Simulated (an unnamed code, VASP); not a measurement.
# V4GeS8 in two plane-wave programs

One calculation is typed for both programs; each brings its own data sets and cutoff. How far apart do they land?

Main program and level: unnamed code; plane waves, with VASP 6.6.1 beside it; single point at PBE, DFT+U.

## Step 1: Set-up

Symmetry: Imm2, No. 44, orthorhombic system. The conventional cell has a = 6.812 Å, b = 6.946 Å, c = 9.634 Å, α = 90.00°, β = 90.00°, γ = 90.00°. Nearest to V lie 6 S at 2.27 to 2.57 Å. V has 6 S at 2.26 to 2.62 Å and 1 V at 2.65 Å nearest. Nearest to Ge lie 4 S at 2.29 Å. S has 3 V at 2.27 to 2.29 Å nearest. Nearest to S lie 1 Ge at 2.29 Å and 3 V at 2.57 Å. Nearest to S lie 3 V at 2.26 to 2.29 Å. Farther neighbours and most contacts between anions are not listed.

As a file:

```cif
data_structure
_symmetry_space_group_name_H-M 'Imm2'
_symmetry_Int_Tables_number 44
_cell_length_a 6.8121
_cell_length_b 6.9455
_cell_length_c 9.6344
_cell_angle_alpha 90.000
_cell_angle_beta 90.000
_cell_angle_gamma 90.000
_cell_volume 455.84
loop_
_atom_site_label
_atom_site_type_symbol
_atom_site_symmetry_multiplicity
_atom_site_Wyckoff_symbol
_atom_site_fract_x
_atom_site_fract_y
_atom_site_fract_z
_atom_site_occupancy
V1 V 4 d 0.00000 0.79107 0.60354 1
V2 V 4 c 0.80558 0.00000 0.39503 1
Ge1 Ge 2 a 0.00000 0.00000 0.99435 1
S1 S 4 c 0.74637 0.00000 0.62870 1
S2 S 4 c 0.72845 0.00000 0.13438 1
S3 S 4 d 0.00000 0.73891 0.36904 1
S4 S 4 d 0.50000 0.22493 0.36310 1
```

## Step 2: unnamed code: single point, PBE, DFT+U

The unnamed code runs on its default PAW (the set named soft_2) files.

A single point gives forces, pressure and levels at one fixed geometry, so differences don't come from the geometry; what else differs is listed under the comparison.

input.yaml

```yaml
crystal:
  lattice:
    - [-3.406054, 3.472761, 4.817183]
    - [3.406054, -3.472761, 4.817183]
    - [3.406054, 3.472761, -4.817183]
  atoms:
    - { symbol: V, position: [0.39461, 0.603537, 0.791073], spin: 2.0 }
    - { symbol: V, position: [0.812464, 0.603537, 0.208927], spin: -2.0 }
    - { symbol: V, position: [0.395029, 0.200604, 0.805575], spin: 2.0 }
    - { symbol: V, position: [0.395029, 0.589454, 0.194425], spin: -2.0 }
    - { symbol: Ge, position: [0.994347, 0.994347, 0.0] }
    - { symbol: S, position: [0.628695, 0.375064, 0.746369] }
    - { symbol: S, position: [0.628695, 0.882326, 0.253631] }
    - { symbol: S, position: [0.134383, 0.862835, 0.728452] }
    - { symbol: S, position: [0.134383, 0.405931, 0.271548] }
    - { symbol: S, position: [0.107948, 0.369037, 0.738911] }
    - { symbol: S, position: [0.630126, 0.369037, 0.261089] }
    - { symbol: S, position: [0.588027, 0.863096, 0.724931] }
    - { symbol: S, position: [0.138165, 0.863096, 0.275069] }
hamiltonian:
  xc: pbe
  pseudopotentials: { kind: paw }
  hubbard: { sites: [{ species: V, l: d, u_eff: 3.2 }] }
magnetization:
  spin_polarized: true
kpoints:
  mp_grid: { grid: [6, 6, 6] }
scf:
  occupations: { method: fermi_dirac, width: 0.1 }
  n_extra_bands: 13
output:
  forces: true
  stress: true
  eigenvalues: true
  write_density: true
  write_potential: true
  elf: true
  volumetric_format: npy
```

Run with:

```
> dft run input.yaml --threads 4 --pin off --max-ram 9216MiB --backend cpu --events-out ev --progress --plain --runs-dir out
```

Numbers of over 12 decimals in the logs are rounded to 6 here.

Output:

```text
V: projections on atomic orbitals take those of the free atom [Ne] 3s2 3p6 3d3 4s2, of charge +0.00 (hamiltonian.pseudopotentials.projection_atoms); the dataset's partial waves leave at most 5.8e-7 of an orbital's norm unspanned inside its sphere
Ge: projections on atomic orbitals take those of the free atom [Ar] 3d10 4s2 4p2, of charge +0.00 (hamiltonian.pseudopotentials.projection_atoms); the dataset's partial waves leave at most 1.2e-6 of an orbital's norm unspanned inside its sphere
S: projections on atomic orbitals take those of the free atom [Ne] 3s2 3p4, of charge +0.00 (hamiltonian.pseudopotentials.projection_atoms); the dataset's partial waves leave at most 1.6e-7 of an orbital's norm unspanned inside its sphere
scf.n_extra_bands = 13 over 57 filled bands (N_el = 114.0): the run solves 70 bands
Engine: dft, aarch64-unknown-linux-gnu
Pseudopotentials: kind: paw
Pseudopotential: V, paw, valence charge 13, recommended cutoff 420 eV (normal), V.paw
Pseudopotential: Ge, paw, valence charge 14, recommended cutoff 420 eV (normal), Ge.paw
Pseudopotential: S, paw, valence charge 6, recommended cutoff 420 eV (normal), S.paw
Functional definition: PBE
  parameter kappa = 0.804
  parameter beta = 0.066725
  exchange = pbe_x(kappa = kappa, mu = beta*pi^2/3)
  correlation = pbe_c(beta = beta)
Crystal: 13 atoms, lattice volume = 227.918 Å³
Basis set: ecut = 420 eV, 4489 PW (Γ), exchange–correlation on 96×96×96 points (8 copies of the dense FFT grid, shifted against one another)
Bands: 70, of which v1, the nominal top of the filled ones, is band 57 counted from 1 (56 counted from 0)
Symmetry: 1 space group operations
Space group: P1 (ITA 1), of the structure as read, at distance tolerance 6.1e-5 Å
Magnetic group: BNS 5.15 (UNI 22), of the structure as read, at distance tolerance 6.1e-5 Å
k-points: 112 of 216 (time reversal used)
Non-local potential: V, projectors of the file, l = 0: 3, l = 1: 2, l = 2: 3, l = 3: 1
Non-local potential: Ge, projectors of the file, l = 0: 2, l = 1: 2, l = 2: 3, l = 3: 1
Non-local potential: S, projectors of the file, l = 0: 2, l = 1: 2, l = 2: 2
PAW form: soft (Blöchl's): semilocal exchange-correlation on the pseudo side does not see the compensation charge
PAW one-centre angular grid: V, 590 points (default); XC on 64 Gauss nodes
PAW one-centre angular grid: Ge, 590 points (default); XC on 64 Gauss nodes
PAW one-centre angular grid: S, 110 points (default); XC on 64 Gauss nodes
Initial density: superposition of atomic densities (chi_scale 0.1, normalization cell, long waves kept (reshape's long-wave potential 0.06 eV rms))
Starting moments: Σ|m| = 8 μB on 4 of 13 sites
Starting magnetic order: altermagnet, d-wave, bulk spin-momentum locking; spin-degenerate plane through Γ normal to [1 1 0] of the run's lattice
Initial wavefunctions: pseudopotential atomic-orbital guess
Functional: x = pbe(κ = 0.804, μ = 0.219515), c = pbe(β = 0.066725)
SCF iter   1: F=—  HF=-23165.879944 eV  |F-HF|=—  |Δ(HF+E_count)|=         —  Δρ=3.92e-2 (↑3.92e-2 ↓3.92e-2)  dr2=4.93e1  dr2_m=3.84e-1  M=-0.000 μB ∫|m|=9.113 μB  β_m=1.00  ethr=3.10e-3  ⟨swp⟩=5.8  Hψ=57002  notcnv=0
preconditioner: auto → Kerker (q_TF=auto, 2.431 Å⁻¹)  [metal: Δε(μ)=0.009 eV  Ē_g=8.580 eV  σ=0.100 eV  W_gap=0.02  n_scr=58 (ndim 8)  ℏωp=22.3 eV  f_vac=0.000  D(μ)=5.69/eV (n_scr^D=26)]
spin=Collinear: Kerker preconditioning applied to the charge; magnetization (m = ρ↑ − ρ↓) channel mixes plain (no charge-response kernel on spin).
SCF iter   2: F=—  HF=-23163.283852 eV  |F-HF|=—  |Δ(HF+E_count)|=    2.60e0  Δρ=2.35e-2 (↑2.35e-2 ↓2.35e-2)  dr2=1.90e1  dr2_m=9.43e-2  M=0.000 μB ∫|m|=8.892 μB  β_m=0.30  ethr=3.10e-3  ⟨swp⟩=3.0  Hψ=32630  notcnv=0  defer=2
preconditioner: auto → Resta (q_TF=auto, 2.431 Å⁻¹)  ε∞=6.7  [insulator: Δε(μ)=0.224 eV  Ē_g=9.294 eV  σ=0.100 eV  W_gap=0.51  n_scr=58 (ndim 8)  ℏωp=22.3 eV  f_vac=0.000  D(μ)=4.37/eV (n_scr^D=26)  ε∞_Penn≈6.7]
spin=Collinear: Resta preconditioning applied to the charge; magnetization (m = ρ↑ − ρ↓) channel mixes plain (no charge-response kernel on spin).
SCF iter   3: F=—  HF=-23160.425684 eV  |F-HF|=—  |Δ(HF+E_count)|=    2.86e0  Δρ=1.76e-2 (↑1.75e-2 ↓1.76e-2)  dr2=7.57e0  dr2_m=1.22e-1  M=0.000 μB ∫|m|=8.758 μB  β_m=0.30  ethr=3.10e-3  ⟨swp⟩=3.1  Hψ=32053  notcnv=0  defer=130
SCF iter   4: F=—  HF=-23159.412361 eV  |F-HF|=—  |Δ(HF+E_count)|=    1.01e0  Δρ=1.78e-2 (↑1.78e-2 ↓1.78e-2)  dr2=3.49e0  dr2_m=2.19e-1  M=0.000 μB ∫|m|=8.731 μB  β_m=0.30  ethr=3.10e-3  ⟨swp⟩=3.2  Hψ=28838  notcnv=0  defer=250
SCF iter   5: F=—  HF=-23159.282295 eV  |F-HF|=—  |Δ(HF+E_count)|=   1.30e-1  Δρ=6.72e-3 (↑6.72e-3 ↓6.72e-3)  dr2=3.10e-1  dr2_m=3.40e-2  M=0.000 μB ∫|m|=8.661 μB  β_m=0.30  ethr=3.06e-3  ⟨swp⟩=3.2  Hψ=21333  notcnv=0  defer=220
SCF iter   6: F=—  HF=-23159.468052 eV  |F-HF|=—  |Δ(HF+E_count)|=   1.86e-1  Δρ=1.03e-2 (↑1.03e-2 ↓1.03e-2)  dr2=9.66e-1  dr2_m=8.56e-2  M=-0.000 μB ∫|m|=8.604 μB  β_m=0.30  ethr=2.72e-4  ⟨swp⟩=4.6  Hψ=36538  notcnv=0  defer=224
[...]
spin=Collinear: Resta preconditioning applied to the charge; magnetization (m = ρ↑ − ρ↓) channel mixes plain (no charge-response kernel on spin).
[...]
SCF iter  21: F=—  HF=-23159.798215 eV  |F-HF|=—  |Δ(HF+E_count)|=   3.87e-5  Δρ=8.13e-5 (↑5.82e-5 ↓8.13e-5)  dr2=3.56e-5  dr2_m=4.15e-6  M=0.002 μB ∫|m|=7.895 μB  β_m=0.98  ethr=1.73e-8  ⟨swp⟩=2.0  Hψ=28780  notcnv=0  defer=43
SCF iter  22: F=—  HF=-23159.798237 eV  |F-HF|=—  |Δ(HF+E_count)|=   2.19e-5  Δρ=1.00e-4 (↑3.73e-5 ↓1.00e-4)  dr2=4.75e-5  dr2_m=3.96e-6  M=0.002 μB ∫|m|=7.894 μB  β_m=0.97  ethr=1.73e-8  ⟨swp⟩=2.0  Hψ=28143  notcnv=0  defer=42
SCF iter  23: F=—  HF=-23159.798247 eV  |F-HF|=—  |Δ(HF+E_count)|=   9.33e-6  Δρ=8.80e-5 (↑6.91e-5 ↓8.80e-5)  dr2=6.46e-5  dr2_m=2.26e-6  M=0.002 μB ∫|m|=7.896 μB  β_m=0.76  ethr=1.73e-8  ⟨swp⟩=2.0  Hψ=28425  notcnv=0  defer=42
SCF iter  24: F=—  HF=-23159.798251 eV  |F-HF|=—  |Δ(HF+E_count)|=   4.68e-6  Δρ=2.92e-5 (↑2.92e-5 ↓2.76e-5)  dr2=4.77e-6  dr2_m=6.67e-7  M=0.002 μB ∫|m|=7.895 μB  β_m=0.88  ethr=1.73e-8  ⟨swp⟩=2.0  Hψ=28025  notcnv=0  defer=42
SCF iter  25: F=—  HF=-23159.798262 eV  |F-HF|=—  |Δ(HF+E_count)|=   1.08e-5  Δρ=3.77e-5 (↑3.77e-5 ↓2.12e-5)  dr2=6.89e-6  dr2_m=6.26e-7  M=0.002 μB ∫|m|=7.895 μB  β_m=0.79  ethr=4.18e-9  ⟨swp⟩=2.0  Hψ=28664  notcnv=0  defer=41
SCF iter  26: F=—  HF=-23159.798268 eV  |F-HF|=—  |Δ(HF+E_count)|=   5.38e-6  Δρ=1.65e-5 (↑1.46e-5 ↓1.65e-5)  dr2=8.09e-7  dr2_m=2.86e-7  M=0.002 μB ∫|m|=7.895 μB  β_m=0.90  ethr=4.18e-9  ⟨swp⟩=2.0  Hψ=28743  notcnv=0  defer=41
SCF iter  27: F=—  HF=-23159.798271 eV  |F-HF|=—  |Δ(HF+E_count)|=   3.25e-6  Δρ=1.43e-5 (↑9.96e-6 ↓1.43e-5)  dr2=5.47e-7  dr2_m=1.80e-7  M=0.002 μB ∫|m|=7.895 μB  β_m=0.95  ethr=7.09e-10  ⟨swp⟩=2.0  Hψ=28745  notcnv=0  defer=41
SCF iter  28: F=—  HF=-23159.798273 eV  |F-HF|=—  |Δ(HF+E_count)|=   2.30e-6  Δρ=2.03e-5 (↑2.03e-5 ↓1.52e-5)  dr2=3.45e-6  dr2_m=1.23e-7  M=0.002 μB ∫|m|=7.895 μB  β_m=0.79  ethr=4.80e-10  ⟨swp⟩=2.0  Hψ=28744  notcnv=0  defer=41  recentre
SCF iter  29: F=—  HF=-23159.798273 eV  |F-HF|=—  |Δ(HF+E_count)|=   2.09e-7  Δρ=8.70e-6 (↑8.70e-6 ↓8.56e-6)  dr2=5.46e-7  dr2_m=5.32e-8  M=0.002 μB ∫|m|=7.895 μB  β_m=0.90  ethr=4.80e-10  ⟨swp⟩=2.0  Hψ=28741  notcnv=0  defer=41
SCF iter  30: F=-23159.798274 eV  HF=-23159.798274 eV  |F-HF|=4.91e-9  |Δ(HF+E_count)|=   6.97e-7  Δρ=5.53e-6 (↑5.53e-6 ↓3.37e-6)  dr2=9.02e-8  dr2_m=2.07e-8  M=0.002 μB ∫|m|=7.895 μB  ethr=8.77e-11  ⟨swp⟩=7.7  Hψ=99256  notcnv=0
SCF 2 converged in 30 iterations: F = -23159.798274 eV  dr2 = 9.02e-8
  greatest PAW one-centre occupation: 1.000 electrons in one spin orbital (limit 2), on the V atom at site 0 (counted from 0), in its partial waves of l = 0
The result is that of the SCF that stage 2 started: 0.17 eV lower in free energy than the state whose close was followed first; search 1, along the negative reading of a close, found none of its 2 points lower; 46 iterations were spent on what was left
SCF converged after 30 iterations
Magnetization: 0.0020 μB (57.0010 up, 56.9990 down)
Absolute magnetization: 7.8896 μB (∫|ρ↑−ρ↓|, with the PAW one-centre terms)
Spin contamination: 3.5579 ħ² per cell (⟨S²⟩ above its minimum at these occupations)
Per-site moments (μB) at R_I (Å): [(1.299420, 0.936077), (-1.683007, 0.936077), (1.608822, 0.932038), (-1.175052, 0.932038), (-0.000496793, 0.944439), (-0.079499, 0.936077), (0.044084, 0.936077), (-0.021458, 0.944439), (0.016169, 0.944439), (-0.052791, 0.932038), (0.060947, 0.932038), (-0.021269, 0.945067), (0.016751, 0.945067)]
Free energy (F): -23159.798274 eV
Harris-Foulkes:  -23159.798274 eV  (|F-HF|=4.91e-9)
Internal energy: -23159.788765 eV  (E = F + TS)
E sigma→0 (E₀):  -23159.793519 eV
Entropy (-TS):   -0.009509 eV (-0.731 meV/atom)
Fermi energy:    9.248047 eV
--- Per-component energies (eV) ---
  E_band       = -1020.949062
  E_kinetic    = 2320.643020
  E_local      = -9890.869686  (includes V_loc(G=0)·N_el)
  E_nonlocal   = 470.969599
  E_hartree    = 4330.860553
  E_xc         = -1377.881744
  E_vxc        = -1430.362004  (∫ρ·V_xc dr)
  E_hubbard    = 10.289651  (on-site DFT+U / exact-exchange correction)
  E_vhub       = -3.378316  (the Hubbard potential's part of the band-sum identity)
  E_paw        = -11278.540260  (= ΣΔE_a)
  E_vpaw       = -1149.659857  (= ΣTr[D̂ρ^β])
  E_aug_tail   = 0.001324  (compensation charges beyond the density's cutoff)
  E_ewald      = -7745.261221
  E_smearing   = -0.009509  (= −TS)
  E_closure    = 0.000000  (closes the sum)
  Σ components = -23159.798274   (vs F -23159.798274, Δ=0.00e0)
--- Forces (eV/Å), atoms counted from 1 ---
  atom   1  V     -0.38789159    -1.29698114     1.36403012
  atom   2  V      0.45368407     2.04086334     0.74617502
  atom   3  V     -2.95532919    -0.51452936    -0.66450996
  atom   4  V      2.42765054     0.34385895    -1.28109973
  atom   5  Ge    -0.10324584     0.12688678     0.04811737
  atom   6  S     -0.97185503    -0.70740563     0.28841285
  atom   7  S      0.82053839    -0.24115874     0.28986066
  atom   8  S      0.37396273     0.05044836    -0.27535138
  atom   9  S     -0.41271765    -0.03461785    -0.19830374
  atom  10  S      0.18422735    -0.64022887    -0.47507618
  atom  11  S      0.55473652     0.82798595    -0.41408267
  atom  12  S      0.06588872     0.30571672     0.24221042
  atom  13  S     -0.04970804    -0.26080924     0.32955407
  max |Σ_I F_I| component: 6.32e-5 eV/Å
--- Stress (GPa, compression-positive) ---
        9.375031       1.844155      -0.304671
        1.844197       7.089784      -0.242033
       -0.304587      -0.242013       7.209187
  P = ⅓ Tr σ = 7.8913 GPa (78.913 kbar)
--- Band table (eV; the first three rows and the last of 224) ---
  k-point 0 ↑: bands = [... 53 lower, 8.0310, 8.3665, 8.5083, 8.7070, 9.2765, 9.8948, 10.3239, 10.8975, ... 9 higher]
  k-point 1 ↑: bands = [... 53 lower, 7.9496, 8.3169, 8.3765, 8.7194, 9.6933, 10.0598, 10.3187, 10.9062, ... 9 higher]
  k-point 2 ↑: bands = [... 53 lower, 7.7443, 8.2266, 8.3129, 8.7234, 10.1759, 10.2673, 10.4505, 10.7943, ... 9 higher]
  k-point 111 ↓: bands = [... 53 lower, 8.0361, 8.2074, 8.5039, 8.6785, 9.8935, 10.4974, 10.6492, 10.9789, ... 9 higher]
Occupation matrices written to <dir>
```

It took 50 min on 4 threads of Arm Neoverse N1, shared host; peak memory 4.1 GiB.

The column dr2 measures how far the density is from self-consistency, as an energy; F and HF (Harris–Foulkes) agree once it is small.

The run ends at a pressure of 7.89 GPa, with forces up to 3.1 eV/Å.

(Part 1 of 2 ends here.)

[Lines on the potential files, build, host, timing and source positions are cut from VASP's logs without a mark.]

[Logs are printed without paths, hosts, clocks, repeated set-up lines and the standing remarks that a program may print on its own settings, such as how far it seeks lower states.]

[Hosts, paths, dates, database ids (printed as entryN), source tags and the programs' standing remarks are cut or masked in the printed files.]
